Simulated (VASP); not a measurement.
# TlIO3 (R3m) in VASP: notebook, part 2 of 2

VASP 6.6.1.

## (3) Single point, r2SCAN

This run uses another cell than the first one, of 18.55 Å³/atom.

The input, POSCAR:

```
TlIO3
1.0
    3.1558337004      1.8220214365      2.6886568892
   -3.1558337004      1.8220214365      2.6886568892
    0.0000000000     -3.6440428729      2.6886568892
Tl I O
1 1 3
Direct
    0.0130317694      0.0130317694      0.0130317694
    0.5024861907      0.5024861907      0.5024861907
    0.9021067554      0.4600376472      0.4600376472
    0.4600376472      0.9021067554      0.4600376472
    0.4600376472      0.4600376472      0.9021067554
```

The input, INCAR.step1:

```
SYSTEM = TlIO3
PREC     = Accurate       ! precision mode
ENCUT    = 520            ! plane-wave cutoff, eV
ISMEAR   = 0              ! smearing method
SIGMA    = 0.02           ! smearing width, eV
LREAL    = .FALSE.        ! projectors in reciprocal space
LASPH    = .TRUE.         ! aspherical terms in the spheres
NELM     = 80             ! most SCF steps
NBANDS   = 27             ! bands
GGA      = PE             ! functional
ALGO     = Normal         ! electronic algorithm
EDIFF    = 1E-4           ! SCF threshold, eV
LWAVE    = .TRUE.         ! write WAVECAR
LCHARG   = .FALSE.        ! write CHGCAR
```

The input, INCAR.step2:

```
SYSTEM = TlIO3
PREC     = Accurate       ! precision mode
ENCUT    = 520            ! plane-wave cutoff, eV
EDIFF    = 1E-6           ! SCF threshold, eV
ISMEAR   = 0              ! smearing method
SIGMA    = 0.02           ! smearing width, eV
LREAL    = .FALSE.        ! projectors in reciprocal space
LASPH    = .TRUE.         ! aspherical terms in the spheres
NELM     = 80             ! most SCF steps
ALGO     = Normal         ! electronic algorithm
ISIF     = 2              ! what is computed and relaxed
LWAVE    = .FALSE.        ! write WAVECAR
LCHARG   = .FALSE.        ! write CHGCAR
METAGGA  = R2SCAN         ! meta-GGA
LMIXTAU  = .TRUE.       
NBANDS   = 27             ! bands
ISTART   = 1
```

The input, KPOINTS:

```
Automatic mesh
0
G
  6 6 6
  0 0 0
```

Potentials or basis: VASP PAW PBE potentials, release 64 (Tl_d, I, O).

Started as:

```console
cat potpaw_PBE.64/Tl_d/POTCAR potpaw_PBE.64/I/POTCAR potpaw_PBE.64/O/POTCAR > POTCAR
cp INCAR.step1 INCAR
mpirun -np 1 vasp_std > vasp.out
cp INCAR.step2 INCAR
mpirun -np 1 vasp_std > vasp.out
```

OUTCAR:

```text
SYSTEM = TlIO3
   PREC = Accurate
   ENCUT = 520
   EDIFF = 1E-6
   ISMEAR = 0
   LREAL = .FALSE.
   LASPH = .TRUE.
   NELM = 80
   ISIF = 2
   METAGGA = R2SCAN
   ISTART = 1

 ion  position               nearest neighbor table
   1  0.013  0.013  0.013-   3 2.93   4 2.93   5 2.93
   2  0.502  0.502  0.502-   5 1.82   4 1.82   3 1.82   5 2.74   4 2.74   3 2.74
   3  0.902  0.460  0.460-   2 1.82   2 2.74   1 2.93
[... 919 lines left out ...]
     27      15.3554      0.00000

 [... further k-points ...]
[... 5 lines left out ...]
  --------------------------------------------------------------------------------------
  -------------------------------------------------------------------------------------
  Total       -0.2231265     -0.2231265     -0.1465907     -0.0000000     -0.0000000      0.0000000
  in kB       -3.8539619     -3.8539619     -2.5319951     -0.0000000     -0.0000000      0.0000000
  external PRESSURE =      -3.4133063 kB  Pullay stress =       0.0000000 kB

 VOLUME and BASIS-vectors are now :
 -----------------------------------------------------------------------------
  energy-cutoff  :      520.00
  volume of cell :       92.76
      direct lattice vectors                 reciprocal lattice vectors
     3.155833700  1.822021437  2.688656889     0.158436739  0.091473494  0.123977639
    -3.155833700  1.822021437  2.688656889    -0.158436739  0.091473494  0.123977639
     0.000000000 -3.644042873  2.688656889     0.000000000 -0.182946988  0.123977639

 POSITION                                       TOTAL-FORCE (eV/Angst)
 -----------------------------------------------------------------------------------
      0.00000      0.00000      0.10511         0.000000     -0.000000     -0.001907
      0.00000      0.00000      4.05304         0.000000     -0.000000     -0.007290
      1.39510      0.80546      4.89922        -0.031885     -0.018409      0.003065
     -1.39510      0.80546      4.89922         0.031885     -0.018409      0.003065
      0.00000     -1.61092      4.89922         0.000000      0.036817      0.003065
 -----------------------------------------------------------------------------------
    total drift:                                0.000000      0.000001      0.000744

  FREE ENERGIE OF THE ION-ELECTRON SYSTEM (eV)
  ---------------------------------------------------
  free  energy   TOTEN  =       -98.6511386687 eV

  energy  without entropy=      -98.6511386687  energy(sigma->0) =      -98.65113867
```

OUTCAR.step1:

```text
SYSTEM = TlIO3
   PREC = Accurate
   ENCUT = 520
   ISMEAR = 0
   LREAL = .FALSE.
   LASPH = .TRUE.
[... 954 lines left out ...]
      1.39510      0.80546      4.89922         0.486461      0.280859      0.290647
     -1.39510      0.80546      4.89922        -0.486461      0.280859      0.290647
      0.00000     -1.61092      4.89922        -0.000000     -0.561717      0.290647
 -----------------------------------------------------------------------------------
    total drift:                                0.000000      0.000001      0.000989

  FREE ENERGIE OF THE ION-ELECTRON SYSTEM (eV)
  ---------------------------------------------------
  free  energy   TOTEN  =       -21.3485978634 eV

  energy  without entropy=      -21.3485978634  energy(sigma->0) =      -21.34859786
```

OSZICAR.step1:

```text
N       E                     dE             d eps       ncg     rms          rms(c)
DAV:   1     0.230456497423E+03    0.23046E+03   -0.19664E+04  1760   0.129E+03
DAV:   2    -0.131664355209E+02   -0.24362E+03   -0.23605E+03  2151   0.293E+02
DAV:   3    -0.274404399946E+02   -0.14274E+02   -0.14182E+02  1915   0.700E+01
DAV:   4    -0.275872598445E+02   -0.14682E+00   -0.14673E+00  1977   0.783E+00
DAV:   5    -0.275892243688E+02   -0.19645E-02   -0.19644E-02  1988   0.889E-01    0.330E+01
DAV:   6    -0.214362167176E+02    0.61530E+01   -0.23779E+01  1818   0.301E+01    0.142E+01
DAV:   7    -0.213910461242E+02    0.45171E-01   -0.24299E+00  1806   0.877E+00    0.131E+01
DAV:   8    -0.213639478589E+02    0.27098E-01   -0.11476E-01  1924   0.210E+00    0.885E+00
DAV:   9    -0.213503817910E+02    0.13566E-01   -0.57647E-02  2081   0.162E+00    0.968E-01
DAV:  10    -0.213484073568E+02    0.19744E-02   -0.11518E-02  1860   0.634E-01    0.140E+00
DAV:  11    -0.213485300111E+02   -0.12265E-03   -0.13600E-03  1918   0.217E-01    0.791E-01
DAV:  12    -0.213486322241E+02   -0.10221E-03   -0.17510E-04  1243   0.791E-02    0.193E-01
DAV:  13    -0.213485978634E+02    0.34361E-04   -0.45756E-05  1005   0.518E-02
   1 F= -.21348598E+02 E0= -.21348598E+02  d E =-.242559E-16
```

Run time: 4.1 min. Hardware: 1 thread of Intel Xeon Platinum 8259CL at 2.50GHz (Skylake/Cascade Lake), shared host; peak memory 0.26 GiB.

Results:

```
Free energy            : -98.6511 eV
Pressure               : -0.3 GPa
Largest force          : 0.037 eV/Å
Band gap on the k mesh : 3.06 eV
```

Forces on the atoms (eV/Å):
```
Tl   0.000  0.000 -0.002
I    0.000  0.000 -0.007
O   -0.032 -0.018  0.003
O    0.032 -0.018  0.003
O    0.000  0.037  0.003
```

Stress tensor (GPa, compression positive):
```
-0.39  0.00  0.00
 0.00 -0.39  0.00
 0.00  0.00 -0.25
```

Levels at points of the mesh, in eV from the valence-band top:
| k point | band 16 | band 17 | band 18 | band 19 | band 20 | band 21 | band 22 | band 23 |
| --- | --- | --- | --- | --- | --- | --- | --- | --- |
| (0.00, 0.00, 0.00) | -1.61 | -1.61 | -1.51 | -1.24 | 6.83 | 7.09 | 7.09 | 7.47 |
| (0.50, 0.00, 0.00) | -1.44 | -1.23 | -1.18 | -0.27 | 4.39 | 4.69 | 6.69 | 6.95 |
| (0.50, 0.50, 0.00) | -1.61 | -0.88 | -0.88 | -0.31 | 3.73 | 4.35 | 5.93 | 6.03 |
| (0.50, 0.50, 0.50) | -1.10 | -1.10 | -0.76 | 0.00 | 3.06 | 3.06 | 4.12 | 6.58 |

Caveat: the PAW data sets were made with another functional, which shifts forces and pressure a little; spin-orbit coupling is left out, which moves the levels of the heavy elements. A k mesh can miss the band edges.
